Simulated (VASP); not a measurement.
# K15Te8 (a cell with a defect) in VASP: a series of runs

One crystal, K15Te8 (a cell with a defect), is run at these levels: PBE; tasks: single point.

Program: VASP 6.6.1. These are calculated values, not measurements. Logs are shortened: lines on timing, memory, paths and dates and some standing lists are left out, and cuts for length are marked.

## Step 1: The crystal as given

The cell holds a defect, 23 atoms: a = 11.529 Å, b = 11.529 Å, c = 11.529 Å, α = 60.00°, β = 60.00°, γ = 60.00°.

## Step 2: Single point, PBE

The input, INCAR:

```
SYSTEM = K15Te8
PREC = Accurate ; ENCUT = 520
EDIFF = 1E-6 ; ISMEAR = -1
SIGMA = 0.05 ; LREAL = Auto
LASPH = .TRUE. ; NELM = 100
ALGO = Fast ; ISIF = 2
LWAVE = .FALSE. ; LCHARG = .FALSE.
GGA = PE ; NELECT = 184.0
NBANDS = 108
```

The input, KPOINTS:

```
Automatic mesh
0
G
  1 1 1
  0 0 0
```

The input, POSCAR:

```
K15Te8
1.0
    0.0000000000      8.1520000000      8.1520000000
    8.1520000000      0.0000000000      8.1520000000
    8.1520000000      8.1520000000      0.0000000000
K Te
15 8
Direct
    0.0843105986      0.1839548577      0.1026005888
    0.3586481845      0.3428974485      0.3693081452
    0.1316302748      0.0976754171      0.6419590285
    0.4109482336      0.3634016192      0.9000920020
    0.1501165358      0.5754845437      0.1506194799
    0.3593105986      0.8675049068      0.3730618253
    0.1662291462      0.6065628067      0.6116413150
    0.3674803729      0.8950686948      0.8654195289
    0.6287107458      0.0961543180      0.1455041708
    0.8731170265      0.3769443081      0.3914192836
    0.6186150638      0.1216327282      0.6283672718
    0.8631133464      0.4170510304      0.8668547596
    0.6502576055      0.5860157017      0.1396344455
    0.8860341021      0.8810905299      0.3707617763
    0.8452526987      0.9097767419      0.8514229637
   -0.0140640334      0.0100036801     -0.0097215407
   -0.0119357213      0.0065505397      0.5161923454
    0.0257114818      0.4845804711      0.0175049068
   -0.0000920020      0.5026680569      0.4970375368
    0.5081391070     -0.0028765947      0.0014904318
    0.4875429342     -0.0023491168      0.4978471541
    0.4970191364      0.5166952895      0.0042688911
    0.4936702650      0.5080103042      0.5151864573
```

Potentials or basis: VASP PAW PBE potentials, release 64 (K_sv, Te).

Started as:

```sh
> cat potpaw_PBE.64/K_sv/POTCAR potpaw_PBE.64/Te/POTCAR > POTCAR
> mpirun -np 1 vasp_gam > vasp.out
```

OUTCAR:

```text
SYSTEM = K15Te8
   PREC = Accurate
   ENCUT = 520
   EDIFF = 1E-6
   ISMEAR = -1
   LREAL = Auto
   LASPH = .TRUE.
   NELM = 100
   ISIF = 2
   GGA = PE
   NELECT = 184.0

 ion  position               nearest neighbor table
   1  0.084  0.184  0.103-  18 2.89  16 3.65  12 3.73
   2  0.359  0.343  0.369-  21 3.26  19 3.42   5 3.49  22 3.51
   3  0.132  0.098  0.642-  16 3.30  21 3.36  17 3.41   8 3.76
   4  0.411  0.363  0.900-  22 3.26  20 3.48  18 3.63  23 3.65   5 3.79   9 3.80
   5  0.150  0.575  0.151-  18 3.29  19 3.29  22 3.31   2 3.49   4 3.79
   6  0.359  0.868  0.373-  23 3.40  17 3.51  20 3.51  21 3.61   7 3.72
   7  0.166  0.607  0.612-  23 3.09  19 3.64   6 3.72
   8  0.367  0.895  0.865-  21 3.47  22 3.57  20 3.57  16 3.59   3 3.76
   9  0.629  0.096  0.146-  21 3.33  16 3.39  20 3.43   4 3.80
  10  0.873  0.377  0.391-  19 3.37  17 3.49  18 3.53  23 3.57
  11  0.619  0.122  0.628-  17 3.48  20 3.52  21 3.63  23 3.64  15 3.67
  12  0.863  0.417  0.867-  22 3.45  19 3.50  18 3.63  13 3.65   1 3.73
  13  0.650  0.586  0.140-  22 3.41  18 3.55  23 3.57  12 3.65
  14  0.886  0.881  0.371-  17 3.52  19 3.56  16 3.59
  15  0.845  0.910  0.851-  17 3.17  20 3.20  16 3.58  11 3.67
  16  0.986  0.010  0.990-   3 3.30   9 3.39  15 3.58  14 3.59   8 3.59   1 3.65
  17  0.988  0.007  0.516-  15 3.17   3 3.41  11 3.48  10 3.49   6 3.51  14 3.52
  18  0.026  0.485  0.018-   1 2.89   5 3.29  10 3.53  13 3.55   4 3.63  12 3.63
  19  1.000  0.503  0.497-   5 3.29  10 3.37   2 3.42  12 3.50  14 3.56   7 3.64
  20  0.508  0.997  0.001-  15 3.20   9 3.43   4 3.48   6 3.51  11 3.52   8 3.57
  21  0.488  0.998  0.498-   2 3.26   9 3.33   3 3.36   8 3.47   6 3.61  11 3.63
  22  0.497  0.517  0.004-   4 3.26   5 3.31  13 3.41  12 3.45   2 3.51   8 3.57
  23  0.494  0.508  0.515-   7 3.09   6 3.40  13 3.57  10 3.57  11 3.64   4 3.65

  LATTYP: Found a face centered cubic cell.
 ALAT       =    16.3040000000

  Lattice vectors:

 A1 = (   0.0000000000,   8.1520000000,   8.1520000000)
 A2 = (   8.1520000000,   0.0000000000,   8.1520000000)
 A3 = (   8.1520000000,   8.1520000000,   0.0000000000)

Analysis of symmetry for initial positions (statically):
=====================================================================
 Subroutine PRICEL returns:
 Original cell was already a primitive cell.

 Routine SETGRP: Setting up the symmetry group for a
 face centered cubic supercell.

 Subroutine GETGRP returns: Found  1 space group operations
 (whereof  1 operations were pure point group operations)
 out of a pool of 48 trial point group operations.

The static configuration has the point symmetry C_1 .

Analysis of symmetry for dynamics (positions and initial velocities):
=====================================================================
 Subroutine PRICEL returns:
 Original cell was already a primitive cell.

 Routine SETGRP: Setting up the symmetry group for a
 face centered cubic supercell.

 Subroutine GETGRP returns: Found  1 space group operations
 (whereof  1 operations were pure point group operations)
 out of a pool of 48 trial point group operations.

The dynamic configuration has the point symmetry C_1 .

 Subroutine INISYM returns: Found  1 space group operations
 (whereof  1 operations are pure point group operations),
 and found     1 'primitive' translations

----------------------------------------------------------------------------------------

                                     Primitive cell

  volume of cell :    1083.4840

  direct lattice vectors                    reciprocal lattice vectors
     0.000000000  8.152000000  8.152000000    -0.061334642  0.061334642  0.061334642
     8.152000000  0.000000000  8.152000000     0.061334642 -0.061334642  0.061334642
     8.152000000  8.152000000  0.000000000     0.061334642  0.061334642 -0.061334642

  length of vectors
    11.528668960 11.528668960 11.528668960     0.106234716  0.106234716  0.106234716

  position of ions in fractional coordinates (direct lattice)
     0.084310599  0.183954858  0.102600589
     0.358648184  0.342897448  0.369308145
     0.131630275  0.097675417  0.641959028
     0.410948234  0.363401619  0.900092002
     0.150116536  0.575484544  0.150619480
     0.359310599  0.867504907  0.373061825
[... 15 lines left out ...]
     0.497019136  0.516695289  0.004268891
     0.493670265  0.508010304  0.515186457

  ion indices of the primitive-cell ions
   primitive index   ion index
                 1           1
                 2           2
                 3           3
                 4           4
                 5           5
                 6           6
[... 15 lines left out ...]
                22          22
                23          23

----------------------------------------------------------------------------------------

 KPOINTS: Automatic mesh

Automatic generation of k-mesh.
 Grid dimensions read from file:
 generate k-points for:    1    1    1

[... 29 lines left out ...]
 SYSTEM =  K15Te8
   PREC   = accura    normal or accurate (medium, high low for compatibility)
   ISTART =      0    job   : 0-new  1-cont  2-samecut
   ICHARG =      2    charge: 1-file 2-atom 10-const
   ISPIN  =      1    spin polarized calculation?
   LNONCOLLINEAR =      F non collinear calculations
   LSORBIT =      F    spin-orbit coupling
   LASPH  =      T    aspherical Exc in radial PAW
   ENCUT  =  520.0 eV  38.22 Ry    6.18 a.u.  21.44 21.44 21.44*2*pi/ulx,y,z
   NELM   =    100;   NELMIN=  2; NELMDL= -5     # of ELM steps
   EDIFF  = 0.1E-05   stopping-criterion for ELM
   LREAL  =      T    real-space projection
   EDIFFG = 0.1E-04   stopping-criterion for IOM
   NSW    =      0    number of steps for IOM
   IBRION =     -1    ionic relax: 0-MD 1-quasi-New 2-CG
   NFREE  =      0    steps in history (QN), initial steepest desc. (CG)
   ISIF   =      2    stress and relaxation
   ISYM   =      2    0-nonsym 1-usesym 2-fastsym
   POTIM  = 0.5000    time-step for ionic-motion
   TEBEG  =    0.0;   TEEND  =   0.0 temperature during run
   PSTRESS=    0.0 pullay stress
   NELECT =     184.0000    total number of electrons
   NUPDOWN=      -1.0000    fix difference up-down
   EMIN   =  10.00;   EMAX   =-10.00  energy-range for DOS
   EFERMI =   0.00;   METHOD = LEGACY
   ISMEAR =    -1;   SIGMA  =   0.05  broadening in eV -4-tet -1-fermi 0-gaus
   EFERMI_NEDOS =   21; number of points for ismear=-14 and -15
   IALGO  =     68    algorithm
   IMIX   =      4    mixing-type and parameters
     AMIX     =   0.40;   BMIX     =  1.00
     AMIX_MAG =   1.60;   BMIX_MAG =  1.00
  volume/ion in A,a.u.               =      47.11       317.90
  Fermi-wavevector in a.u.,A,eV,Ry     =   0.906581  1.713190 11.182480  0.821889
  Thomas-Fermi vector in A             =   2.030286
   LORBIT       =      0    0 simple, 1 ext, 2 COOP (PROOUT), +10 PAW based schemes
   GGA     = PE    functional components
   LHFCALC =     F    Hartree Fock is set to
   AEXX    =    0.0000 exact exchange contribution
   IVDW    =     0    specifies the selected vdW correction
   LEPSILON=     F    determine dielectric tensor
   LRPA    =     F    only Hartree local field effects (RPA)
 non-spin polarized calculation
 RMM-DIIS sequential band-by-band and
  energy-cutoff  :      520.00
  volume of cell :     1083.48
 maximum number of plane-waves:     14562
 NGX is ok and might be reduce to    90
   NGX = 43   NGY = 43   NGZ = 43

 number of electron     184.0000001 magnetization

 Free energy of the ion-electron system (eV)
  ---------------------------------------------------
  ext. energy  EPLUGINS =         0.00000000
  ---------------------------------------------------
  free energy    TOTEN  =       -60.13889593 eV

  energy without entropy =      -60.13889563  energy(sigma->0) =      -60.13889578

 E-fermi :   1.0525     XC(G=0):  -6.6944

 val. band max:        0.2293752530   @ k =   0.0000   0.0000   0.0000
 cond. band min:       1.8659105315   @ k =   0.0000   0.0000   0.0000
 fundamental gap:      1.6365352785
 Fermi energy:         1.0525132463

 k-point     1 :       0.0000    0.0000    0.0000
  band No.  band energies     occupation
      1     -30.1524      2.00000
      2     -30.1393      2.00000
      3     -30.1080      2.00000
      4     -30.0910      2.00000
      5     -30.0845      2.00000
      6     -29.9416      2.00000
[... 96 lines left out ...]
    103       4.0527      0.00000
    104       4.2193      0.00000
 [bands above 104 left out]

------------------------ aborting loop because EDIFF is reached ----------------------------------------

  FORCE on cell =-STRESS in cart. coord.  units (eV):
  Direction    XX          YY          ZZ          XY          YZ          ZX
  --------------------------------------------------------------------------------------
  -------------------------------------------------------------------------------------
  Total       11.1948763     10.5439908     11.6210737     -0.6311163      0.1286479     -0.9572832
  in kB       16.5541685     15.5916865     17.1843983     -0.9332489      0.1902352     -1.4155608
  external PRESSURE =      16.4434178 kB  Pullay stress =       0.0000000 kB

 VOLUME and BASIS-vectors are now :
 -----------------------------------------------------------------------------
  energy-cutoff  :      520.00
  volume of cell :     1083.48
      direct lattice vectors                 reciprocal lattice vectors
     0.000000000  8.152000000  8.152000000    -0.061334642  0.061334642  0.061334642
     8.152000000  0.000000000  8.152000000     0.061334642 -0.061334642  0.061334642
     8.152000000  8.152000000  0.000000000     0.061334642  0.061334642 -0.061334642

 POSITION                                       TOTAL-FORCE (eV/Angst)
 -----------------------------------------------------------------------------------
      2.33600      1.52370      2.18690        -1.142607      0.996995     -1.110537
      5.80590      5.93430      5.71900         0.343617      0.141948      0.417915
      6.02950      6.30630      1.86930         0.126942     -0.277129      0.167377
     10.30000     10.68760      6.31250        -0.310139     -0.467063      0.109670
      5.91920      2.45160      5.91510         0.326749     -0.466382      0.334908
     10.11310      5.97030     10.00100         0.043646      0.163477      0.209940
[... 15 lines left out ...]
      4.24690      4.08650      8.26380         0.071424      0.487604      0.049659
      8.34110      8.22420      8.16570        -0.788563      0.350078      0.098326
 -----------------------------------------------------------------------------------
    total drift:                                0.008357      0.006092      0.011716

  FREE ENERGIE OF THE ION-ELECTRON SYSTEM (eV)
  ---------------------------------------------------
  free  energy   TOTEN  =       -60.1388959290 eV

  energy  without entropy=      -60.1388956265  energy(sigma->0) =      -60.13889578
```

Wall time 4.8 min (1 thread of Intel Xeon 6975P-C (Granite Rapids), shared host); peak memory 1.3 GiB.

What came out:

```yaml
Free_energy: -60.1389 eV
Largest_force: 1.880 eV/Å
Band_gap_on_the_k_mesh: 1.64 eV, direct
```

Forces in eV/Å, atoms in the order of the input:
```
K   -1.143  0.997 -1.111
K    0.344  0.142  0.418
K    0.127 -0.277  0.167
K   -0.310 -0.467  0.110
K    0.327 -0.466  0.335
K    0.044  0.163  0.210
K    0.416 -0.368 -0.546
K   -0.140  0.219 -0.209
K    0.010 -0.078  0.204
K    0.322 -0.027 -0.112
K    0.101 -0.325  0.061
K   -0.356 -0.289 -0.125
K    0.410 -0.103 -0.016
K   -0.104 -0.020 -0.304
K   -0.020  0.837 -0.084
Te   0.278  0.304  0.074
Te  -0.588 -0.424  0.196
Te   0.696 -1.065  0.839
Te   0.173  0.432  0.071
Te   0.157 -0.333 -0.437
Te  -0.028  0.310  0.111
Te   0.071  0.488  0.050
Te  -0.789  0.350  0.098
```

Caveat: the cell carries a net charge on a neutralising background, which shifts energy and pressure; the cell is charged against a uniform background, so pressure and absolute levels hang on convention; spin-orbit coupling is left out, which moves the levels of the heavy elements. Expect the measured gap to be larger: semilocal functionals such as PBE lack the derivative discontinuity.

## Step 3: Single point, PBE

The input, INCAR:

```
SYSTEM = K15Te8
ALGO = Normal ; EDIFF = 1E-7
ENCUT = 520 ; GGA = PE
ISIF = 2 ; ISMEAR = -1
LASPH = .True. ; LCHARG = .True.
LELF = .True. ; LREAL = Auto
LVHAR = .True. ; LWAVE = .False.
NBANDS = 108 ; NELECT = 184.0
NELM = 100 ; PREC = Accurate
SIGMA = 0.05
```

The input, KPOINTS:

```
k-points
0
Gamma
  1 1 1
  0 0 0
```

The input, POSCAR:

```
K15Te8
1.0
    0.0000000000      8.1520000000      8.1520000000
    8.1520000000      0.0000000000      8.1520000000
    8.1520000000      8.1520000000      0.0000000000
K Te
15 8
Direct
    0.1049681060      0.1435107949      0.0880765456
    0.3559371933      0.3543056919      0.3435843965
    0.1483684985      0.0638493621      0.6348135427
    0.4143216389      0.3548883710      0.9314340039
    0.1088260550      0.6159776742      0.1417259568
    0.3473626104      0.8692958783      0.4063174681
    0.1666952895      0.6090161923      0.6089057900
    0.3639474975      0.9039744848      0.8542198234
    0.6446516192      0.0787046124      0.1569185476
    0.8548393032      0.3738162414      0.4141008342
    0.5925601079      0.1301091757      0.6552931796
    0.8314646712      0.4546000981      0.8641315015
    0.6346418057      0.5988346418      0.1412414132
    0.8900637880      0.8842860648      0.3513861629
    0.8573172228      0.8841327282      0.8501288027
   -0.0253189401     -0.0019259078     -0.0137389598
   -0.0284224730     -0.0003680079      0.5344578018
    0.0580839058      0.4762634936     -0.0198969578
    0.0024411187      0.4853164868      0.4954857704
    0.5006685476      0.0138432287      0.0038211482
    0.4951054956     -0.0014842983      0.4934371933
    0.5321025515      0.5024411187      0.0101447498
    0.4928667812      0.5169467615      0.5023981845
```

Potentials or basis: VASP PAW PBE potentials, release 64 (K_sv, Te).

Started as:

```sh
> cat potpaw_PBE.64/K_sv/POTCAR potpaw_PBE.64/Te/POTCAR > POTCAR
> mpirun -np 1 vasp_gam > vasp.out
```

It took 3.8 min on 1 thread of Intel Xeon 6975P-C (Granite Rapids), shared host; peak memory 1.2 GiB.

The run converged. Its results:

| Item | Value |
| --- | --- |
| Free energy | -59.1918 eV |
| Largest force | 1.857 eV/Å |
| Band gap on the k mesh | 1.54 eV, direct |

Forces in eV/Å, atoms in the order of the input:
```
K   -0.040  0.330 -0.037
K    0.356  0.375  0.079
K    0.583 -0.285  0.211
K   -0.206 -0.619  0.222
K   -0.051 -0.196  0.292
K   -0.302 -0.041  0.310
K    0.265 -0.384 -0.676
K   -0.178  0.413 -0.254
K    0.021 -0.514  0.067
K   -0.069 -0.144 -0.108
K   -0.158 -0.460  0.355
K   -1.393  0.507  1.118
K    0.654  0.358  0.358
K    0.175  0.306 -0.446
K    0.466  0.885 -0.718
Te  -0.156  0.652  0.451
Te  -1.081 -0.941  0.525
Te   0.468 -0.442 -0.169
Te   0.322  0.326  0.354
Te  -0.084  0.068 -0.776
Te   0.248  0.418  0.073
Te   0.794 -1.033 -1.312
Te  -0.634  0.421  0.081
```

Levels at points of the mesh, in eV from the valence-band top:
```
           k point  band 89  band 90  band 91  band 92  band 93  band 94  band 95  band 96
(0.00, 0.00, 0.00)    -0.27    -0.18    -0.13     0.00     1.54     2.50     2.58     2.64
```

Caveat: the cell carries a net charge on a neutralising background, which shifts energy and pressure; the cell is charged against a uniform background, so pressure and absolute levels hang on convention; spin-orbit coupling is left out, which moves the levels of the heavy elements. A hybrid or GW would open this gap; PBE tends to underestimate it.

## Step 4: Single point, PBE

The input, INCAR:

```
SYSTEM = K15Te8
PREC = Accurate ; ENCUT = 520
EDIFF = 1E-7 ; ISMEAR = -1
SIGMA = 0.05 ; LREAL = Auto
LASPH = .True. ; NELM = 100
ALGO = Normal ; ISIF = 2
LWAVE = .False. ; LCHARG = .True.
GGA = PE ; LELF = .True.
LVHAR = .True. ; NBANDS = 108
NELECT = 184.0
```

The input, KPOINTS:

```
regular mesh
0
Gamma
  1 1 1
  0 0 0
```

The input, POSCAR:

```
K15Te8
1.0
    0.0000000000      8.1520000000      8.1520000000
    8.1520000000      0.0000000000      8.1520000000
    8.1520000000      8.1520000000      0.0000000000
K Te
15 8
Direct
    0.1011285574      0.1540971541      0.0808758587
    0.3561150638      0.3683451914      0.3424129048
    0.1151619235      0.1075073602      0.6653459274
    0.4144811089      0.3859850343      0.8785390088
    0.0774656526      0.6135794897      0.1569798822
    0.3535696762      0.8793670265      0.3942222767
    0.1151189892      0.6253250736      0.6466940628
    0.3519749755      0.8851079490      0.8998773307
    0.6732519627      0.0505949460      0.1335807164
    0.8430385182      0.3714855250      0.4091695289
    0.5729207556      0.1475895486      0.6702097645
    0.8710991168      0.4323846909      0.8490922473
    0.6552073111      0.5911003435      0.1463628557
    0.8757114818      0.8790235525      0.3718719333
    0.8590345927      0.8787230128      0.8830041708
   -0.0137634936     -0.0112733072     -0.0264474975
   -0.0283856722     -0.0028949951      0.5238591757
    0.0504906771      0.4839671246     -0.0228778214
    0.0031096663      0.4678422473      0.5105679588
    0.4933758587      0.0248159961      0.0048331698
    0.4932163886      0.0019013739      0.5018523062
    0.5322865554      0.4818081452      0.0428851816
    0.4989573111      0.5188420020      0.4774533857
```

Started as:

```sh
> cat potpaw_PBE.64/K_sv/POTCAR potpaw_PBE.64/Te/POTCAR > POTCAR
> mpirun -np 1 vasp_gam > vasp.out
```

Wall time 3.6 min (1 thread of Intel Xeon 6975P-C (Granite Rapids), shared host); peak memory 1.1 GiB.

The run converged. Its results:

```
Free energy            : -59.1706 eV
Largest force          : 2.022 eV/Å
Band gap on the k mesh : 1.33 eV, direct
```

Forces on the atoms (eV/Å):
```
K   -0.034  0.513 -0.229
K    0.537  0.807 -0.629
K   -0.919 -0.840  0.986
K    0.110 -0.040  0.365
K   -0.040  0.144  0.354
K    0.001  0.031  0.103
K   -0.631 -0.334  0.523
K   -0.602  0.295  0.011
K    1.282 -0.498 -0.502
K   -0.096  0.293  0.031
K   -0.697 -0.562  0.362
K   -0.122 -0.247 -0.352
K    0.093 -0.201  0.387
K    0.196  0.137 -0.349
K   -0.635 -0.419 -0.408
Te   0.706  1.881  0.225
Te  -0.129 -0.164  0.114
Te   0.689 -0.041 -0.328
Te   0.254 -0.192  0.346
Te   0.060  0.053 -0.759
Te   0.191  0.178  0.010
Te  -0.667 -0.949  0.418
Te   0.455  0.154 -0.680
```

Levels at points of the mesh, in eV from the valence-band top:
```csv
k point,band 88,band 89,band 90,band 91,band 92,band 93,band 94,band 95,band 96,band 97
"(0.00, 0.00, 0.00)",-0.35,-0.28,-0.23,-0.07,0.00,1.33,2.27,2.47,2.53,2.98
```

Caveat: the cell carries a net charge on a neutralising background, which shifts energy and pressure; the cell is charged against a uniform background, so pressure and absolute levels hang on convention; spin-orbit coupling is left out, which moves the levels of the heavy elements.
